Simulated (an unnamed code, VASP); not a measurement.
# CuSe2O5: VASP beside the unnamed code, part 2 of 2

Wanted: the spread between two codes on one cell, functional and k mesh. The cell is taken from a series of runs on this material, whose earlier steps may have relaxed, scaled, displaced or heated it; both programs get it as it stands.

VASP 6.6.1 and the unnamed code.

So far: Starting point; the unnamed code: single point, PBEsol, DFT+U.

**3. VASP: single point, PBEsol, DFT+U**

Level of this step: PBEsol, DFT+U (Cu d 6 eV), spin-polarised from an antiferromagnetic start; plane waves and PAW (Cu, Se, O) (VASP).

The same cell, functional, mesh and smearing now go to VASP, with its own data sets.

Lines of VASP's logs that name or quote its potential files are left out.

File INCAR:

```
SYSTEM = CuSe2O5
PREC = Accurate
ENCUT = 520
EDIFF = 1E-06
NELM = 200
ISMEAR = -1
SIGMA = 0.05
LREAL = .FALSE.
ALGO = Normal
GGA = PS
NBANDS = 77
ISPIN = 2
MAGMOM = 0.61 -0.61 0 -0 0 -0 0 0 0.05 -0.05 0.05 -0.05 -0.05 0.05 -0.05 0.05
LDAU = .TRUE.
LDAUTYPE = 2
LDAUL = 2 -1 -1
LDAUU = 6 0 0
LDAUJ = 0 0 0
LDAUPRINT = 1
LASPH = .TRUE.
LMAXMIX = 4
LORBIT = 11
LWAVE = .FALSE.
LCHARG = .FALSE.
ISIF = 2
GGA_COMPAT = .FALSE.
```

File POSCAR:

```
CuSe2O5
1.0
    6.1934500000     -2.4349500000      0.0000000000
    6.1934500000      2.4349500000      0.0000000000
   -2.9876642322      0.0000000000      7.4122284993
Cu Se O
2 4 10
Direct
    0.5000000000      0.5000000000      0.5000000000
    0.5000000000      0.5000000000      0.0000000000
    0.0754000000      0.2044000000      0.8298300000
    0.7956000000      0.9246000000      0.6701700000
    0.9246000000      0.7956000000      0.1701700000
    0.2044000000      0.0754000000      0.3298300000
    0.1180000000      0.8820000000      0.7500000000
    0.8820000000      0.1180000000      0.2500000000
    0.8503000000      0.4009000000      0.6593000000
    0.5991000000      0.1497000000      0.8407000000
    0.1497000000      0.5991000000      0.3407000000
    0.4009000000      0.8503000000      0.1593000000
    0.8537000000      0.3987000000      0.9874000000
    0.6013000000      0.1463000000      0.5126000000
    0.1463000000      0.6013000000      0.0126000000
    0.3987000000      0.8537000000      0.4874000000
```

File KPOINTS:

```
Automatic mesh
0
Gamma
8 8 4
0 0 0
```

PAW data sets: Cu, Se and O (PBE family, release 64).

Started as:

```console
$ export OMP_NUM_THREADS=3
$ mpirun -np 1 vasp_std
```

Numbers of over 12 decimals in the logs are rounded to 6 here.

The program printed:

```text
[banner, memory and clock lines left out]
running    1 mpi-ranks, on    1 nodes
 distrk:  each k-point on    1 cores,    1 groups
 distr:  one band on    1 cores,    1 groups
 Offloading initialized ...    1 GPUs detected
 POSCAR found type information on POSCAR CuSeO
 POSCAR found :  3 types and      16 ions
|                                                                             |
|               ----> ADVICE to this user running VASP <----                  |
|                                                                             |
|     You enforced a specific xc type in the INCAR file but a different       |
|     [... a line on the potential file left out ...]
|     I HOPE YOU KNOW WHAT YOU ARE DOING!                                     |
|                                                                             |

 LDA part: xc-table for (Slater+PW92), standard interpolation
 POSCAR, INCAR and KPOINTS ok, starting setup
 FFT: planning ... GRIDC
 FFT: planning ... GRID_SOFT
 FFT: planning ... GRID
 WAVECAR not read
 entering main loop
       N       E                     dE             d eps       ncg     rms          rms(c)
DAV:   1     0.128566931131E+04    0.12857E+04   -0.46863E+04 24067   0.150E+03
DAV:   2     0.122222784748E+03   -0.11634E+04   -0.10474E+04 27032   0.414E+02
DAV:   3    -0.854955193891E+02   -0.20772E+03   -0.19735E+03 27857   0.180E+02
DAV:   4    -0.987221505206E+02   -0.13227E+02   -0.12956E+02 32224   0.499E+01
DAV:   5    -0.991321946058E+02   -0.41004E+00   -0.40845E+00 30592   0.932E+00    0.356E+01
DAV:   6    -0.836188227576E+02    0.15513E+02   -0.55826E+01 38238   0.863E+01    0.155E+01
DAV:   7    -0.846624875797E+02   -0.10437E+01   -0.12346E+01 36376   0.382E+01    0.938E+00
DAV:   8    -0.850790840614E+02   -0.41660E+00   -0.47640E+00 37520   0.400E+01    0.716E+00
DAV:   9    -0.846722551254E+02    0.40683E+00   -0.17000E+00 35248   0.341E+01    0.263E+00
DAV:  10    -0.846358827699E+02    0.36372E-01   -0.51637E-01 36736   0.904E+00    0.431E-01
DAV:  11    -0.846440113821E+02   -0.81286E-02   -0.79186E-02 34435   0.203E+00    0.263E-01
DAV:  12    -0.846456145921E+02   -0.16032E-02   -0.27399E-03 36400   0.889E-01    0.123E-01
DAV:  13    -0.846457749548E+02   -0.16036E-03   -0.69064E-04 35544   0.298E-01    0.663E-02
DAV:  14    -0.846458608636E+02   -0.85909E-04   -0.13362E-04 34944   0.150E-01    0.288E-02
DAV:  15    -0.846458816864E+02   -0.20823E-04   -0.77339E-05 35536   0.815E-02    0.144E-02
DAV:  16    -0.846458838769E+02   -0.21905E-05   -0.56476E-06 32952   0.375E-02    0.746E-03
DAV:  17    -0.846458843424E+02   -0.46553E-06   -0.24047E-06 21600   0.327E-02
   1 F= -.84645884E+02 E0= -.84645884E+02  d E =-.136946E-08  mag=     0.0000
```

Parts of OUTCAR (step 3):

```text
ion  position               nearest neighbor table
   1  0.500  0.500  0.500-   9 1.94  11 1.94  14 1.95  16 1.95
   2  0.500  0.500  0.000-  10 1.94  12 1.94  13 1.95  15 1.95
   3  0.075  0.204  0.830-   9 1.66  13 1.67   7 1.84
   4  0.796  0.925  0.670-  10 1.66  14 1.67   7 1.84
   5  0.925  0.796  0.170-  11 1.66  15 1.67   8 1.84
   6  0.204  0.075  0.330-  12 1.66  16 1.67   8 1.84
   7  0.118  0.882  0.750-   3 1.84   4 1.84
   8  0.882  0.118  0.250-   5 1.84   6 1.84
   9  0.850  0.401  0.659-   3 1.66   1 1.94
  10  0.599  0.150  0.841-   4 1.66   2 1.94
  11  0.150  0.599  0.341-   5 1.66   1 1.94
  12  0.401  0.850  0.159-   6 1.66   2 1.94
  13  0.854  0.399  0.987-   3 1.67   2 1.95
  14  0.601  0.146  0.513-   4 1.67   1 1.95
  15  0.146  0.601  0.013-   5 1.67   2 1.95
  16  0.399  0.854  0.487-   6 1.67   1 1.95

  LATTYP: Found a base centered monoclinic cell.
 ALAT       =    12.3869000000
 B/A-ratio  =     0.3931492141
 C/A-ratio  =     0.6451735301
 COS(beta)  =    -0.3738458941

 Subroutine GETGRP returns: Found  4 space group operations
 (whereof  2 operations were pure point group operations)

The static configuration has the point symmetry S_2 .
 The point group associated with its full space group is C_2h.

 Found     78 irreducible k-points:

   k-points           NKPTS =     78   k-points in BZ     NKDIM =     78   number of bands    NBANDS=     77

   dimension x,y,z NGX =    50 NGY =   50 NGZ =   60
   dimension x,y,z NGXF=   100 NGYF=  100 NGZF=  120

   ENCUT  =  520.0 eV  38.22 Ry    6.18 a.u.  12.37 12.37 14.86*2*pi/ulx,y,z

   NELECT =     106.0000    total number of electrons

 k-points in reciprocal lattice and weights: Automatic mesh
   0.00000000  0.00000000  0.00000000       0.004
   0.12500000  0.00000000  0.00000000       0.016
   0.25000000  0.00000000  0.00000000       0.016
   0.37500000  0.00000000  0.00000000       0.016
   0.50000000  0.00000000  0.00000000       0.008
   0.12500000  0.12500000  0.00000000       0.008
   0.25000000  0.12500000  0.00000000       0.016
   0.37500000  0.12500000  0.00000000       0.016
   0.50000000  0.12500000  0.00000000       0.016
[...]
11 -72.5683      12 -72.5683      13 -72.5988      14 -72.5988      15 -72.5988
      16 -72.5988

 E-fermi :   2.7074

 spin component 1
 k-point     1 :       0.0000    0.0000    0.0000
  band No.  band energies     occupation
    ...
     49       0.6734      1.00000
     50       0.7312      1.00000
     51       0.8045      1.00000
     52       1.1446      1.00000
     53       1.3589      1.00000
     54       3.7028      0.00000
     55       5.1630      0.00000
     56       5.9536      0.00000
     57       6.6412      0.00000
     58       6.9007      0.00000
    ...

 k-point     2 :       0.1250    0.0000    0.0000
  band No.  band energies     occupation
    ...
     49       0.6897      1.00000
     50       0.7494      1.00000
     51       0.8750      1.00000
     52       1.1537      1.00000
     53       1.3816      1.00000
     54       3.7477      0.00000
     55       5.1264      0.00000
     56       5.9210      0.00000
     57       6.6838      0.00000
     58       6.7774      0.00000
    ...

 k-point     3 :       0.2500    0.0000    0.0000
  band No.  band energies     occupation
    ...
     49       0.7345      1.00000
     50       0.8206      1.00000
     51       1.0517      1.00000
     52       1.1562      1.00000
     53       1.4328      1.00000
     54       3.8547      0.00000
     55       5.0670      0.00000
     56       5.8109      0.00000
     57       6.7145      0.00000
     58       6.8041      0.00000
    ...

 k-point     4 :       0.3750    0.0000    0.0000
  band No.  band energies     occupation
    ...
     49       0.7161      1.00000
     50       0.9103      1.00000
     51       1.1444      1.00000
     52       1.2214      1.00000
     53       1.4615      1.00000
     54       3.9539      0.00000
     55       5.0435      0.00000
     56       5.6726      0.00000
     57       6.8002      0.00000
     58       6.9895      0.00000
    ...

 k-point     5 :       0.5000    0.0000    0.0000
  band No.  band energies     occupation
    ...
     49       0.6755      1.00000
     50       0.9626      1.00000
     51       1.1385      1.00000
     52       1.2841      1.00000
     53       1.4646      1.00000
     54       3.9913      0.00000
     55       5.0434      0.00000
     56       5.6117      0.00000
     57       6.9015      0.00000
     58       7.1217      0.00000
    ...

 k-point     6 :       0.1250    0.1250    0.0000
  band No.  band energies     occupation
    ...
     49       0.6877      1.00000
     50       0.7337      1.00000
     51       0.8392      1.00000
     52       1.1637      1.00000
     53       1.3922      1.00000
     54       3.7449      0.00000
     55       5.2021      0.00000
     56       5.8145      0.00000
     57       6.6415      0.00000
     58       6.9144      0.00000
    ...

  Total        0.3893448      3.5138510      5.2208692      0.0000000      0.0000000     -2.4865638
  in kB        2.7902525     25.1821293     37.4155312      0.0000000      0.0000000    -17.8200415
  external PRESSURE =      21.7959710 kB  Pullay stress =       0.0000000 kB

  energy-cutoff  :      520.00
  volume of cell :      223.56
      direct lattice vectors                 reciprocal lattice vectors
     6.193450000 -2.434950000  0.000000000     0.080730449 -0.205343026  0.032540210
     6.193450000  2.434950000  0.000000000     0.080730449  0.205343026  0.032540210
    -2.987664232  0.000000000  7.412228499    -0.000000000  0.000000000  0.134912193

 POSITION                                       TOTAL-FORCE (eV/Angst)
 -----------------------------------------------------------------------------------
      4.69962      0.00000      3.70611         0.000000      0.000000      0.000000
      6.19345      0.00000      0.00000         0.000000     -0.000000      0.000000
     -0.74633      0.31411      6.15089         0.493448     -0.742782      0.186440
      8.65173      0.31411      4.96745        -0.493448     -0.742782     -0.186440
     10.14556     -0.31411      1.26134        -0.493448      0.742782     -0.186440
      0.74751     -0.31411      2.44478         0.493448      0.742782      0.186440
      3.95270      1.86030      5.55917         0.000000     -0.424849      0.000000
      5.44653     -1.86030      1.85306         0.000000      0.424849      0.000000
      5.77948     -1.09427      4.88688         0.045874      0.637970     -0.842566
      2.12593     -1.09427      6.23146        -0.045874      0.637970      0.842566
      3.61976      1.09427      2.52535        -0.045874     -0.637970      0.842566
      7.27331      1.09427      1.18077         0.045874     -0.637970     -0.842566
      4.80666     -1.10790      7.31883        -0.547118      0.654282      0.665956
      3.09875     -1.10790      3.79951         0.547118      0.654282     -0.665956
      4.59258      1.10790      0.09339         0.547118     -0.654282     -0.665956
      6.30049      1.10790      3.61272        -0.547118     -0.654282      0.665956
 -----------------------------------------------------------------------------------
    total drift:                                0.000000     -0.000000     -0.000000

  FREE ENERGIE OF THE ION-ELECTRON SYSTEM (eV)
  ---------------------------------------------------
  free  energy   TOTEN  =       -84.6458843424 eV

  energy  without entropy=      -84.6458843411  energy(sigma->0) =      -84.64588434

 total charge
# of ion       s       p       d       tot
------------------------------------------
    1        0.330   0.362   9.159   9.851
    2        0.330   0.362   9.159   9.851
    3        1.511   1.997   0.377   3.885
    4        1.511   1.997   0.377   3.885
    5        1.511   1.997   0.377   3.885
    6        1.511   1.997   0.377   3.885
    7        1.588   3.415   0.000   5.003
    8        1.588   3.415   0.000   5.003
    9        1.576   3.459   0.000   5.035
   10        1.576   3.459   0.000   5.035
   11        1.576   3.459   0.000   5.035
   12        1.576   3.459   0.000   5.035
   13        1.576   3.456   0.000   5.031
   14        1.576   3.456   0.000   5.031
   15        1.576   3.456   0.000   5.031
   16        1.576   3.456   0.000   5.031
--------------------------------------------------
tot         22.487  43.200  19.825  85.512

 magnetization (x)
# of ion       s       p       d       tot
------------------------------------------
    1       -0.001  -0.001   0.684   0.682
    2        0.001   0.001  -0.684  -0.682
    3        0.000  -0.000   0.000   0.000
    4       -0.000   0.000  -0.000  -0.000
    5        0.000  -0.000   0.000   0.000
    6       -0.000   0.000  -0.000  -0.000
    7        0.000   0.000   0.000   0.000
    8        0.000   0.000   0.000   0.000
    9        0.004   0.042   0.000   0.046
   10       -0.004  -0.042   0.000  -0.046
   11        0.004   0.042   0.000   0.046
   12       -0.004  -0.042   0.000  -0.046
   13       -0.004  -0.042   0.000  -0.046
   14        0.004   0.042   0.000   0.046
   15       -0.004  -0.042   0.000  -0.046
   16        0.004   0.042   0.000   0.046
--------------------------------------------------
tot          0.000   0.000   0.000   0.000

[... 5 further parts left out ...]
```

The magnetic state follows from one typed start and may not be the lowest.

**4. Comparison**

Known differences besides the potentials themselves: VASP starts from the moments at which the unnamed code ended; U acts on the PAW sphere in VASP and on atomic orbitals in the unnamed code, so only states and trends compare; the data sets hold 162 valence electrons in the unnamed code (on its default PAW (the set named soft_2) files) and 106 in VASP; the cutoff is 420 eV in the unnamed code and 520 eV in VASP; the unnamed code makes its cores anew for this functional, VASP keeps those of its PBE data sets; site moments are counted in spheres of each program's own size. Total energies have different zeros and are not compared.

The two programs side by side:

| quantity | unnamed code | VASP | difference |
| --- | --- | --- | --- |
| moment on Cu1 (μB) | 0.60 | 0.68 | -0.08 |
| moment on Cu2 (μB) | -0.60 | -0.68 | +0.08 |
| moment on O14 (μB) | 0.05 | 0.05 | +0.01 |
| moment on O13 (μB) | -0.05 | -0.05 | -0.01 |
| moment on O12 (μB) | -0.05 | -0.05 | -0.01 |
| moment on O11 (μB) | 0.05 | 0.05 | +0.01 |
| moment on O10 (μB) | -0.05 | -0.05 | -0.01 |
| moment on O9 (μB) | 0.05 | 0.05 | +0.01 |

**5. Summary of results**

```json
{
  "difference in moment on Cu1 (single point, PBEsol, DFT+U)": "-0.077 μB"
}
```

In words: The difference in moment on Cu1 is -0.077 μB (single point, PBEsol, DFT+U). The data sets hold unlike numbers of valence electrons (162 in the unnamed code and 106 in VASP), so part of the differences may come from the potentials. How closely two codes agree says nothing of how well the functional describes the real material.

[Lines on the potential files, build, host, timing and source positions are cut from VASP's logs without a mark.]

[Logs are printed without paths, hosts, clocks, repeated set-up lines and the standing remarks that a program may print on its own settings, such as how far it seeks lower states.]

[Hosts, paths, dates, database ids (printed as entryN), source tags and the programs' standing remarks are cut or masked in the printed files.]

[VASP runs that did not converge can be left out without a line of their own.]
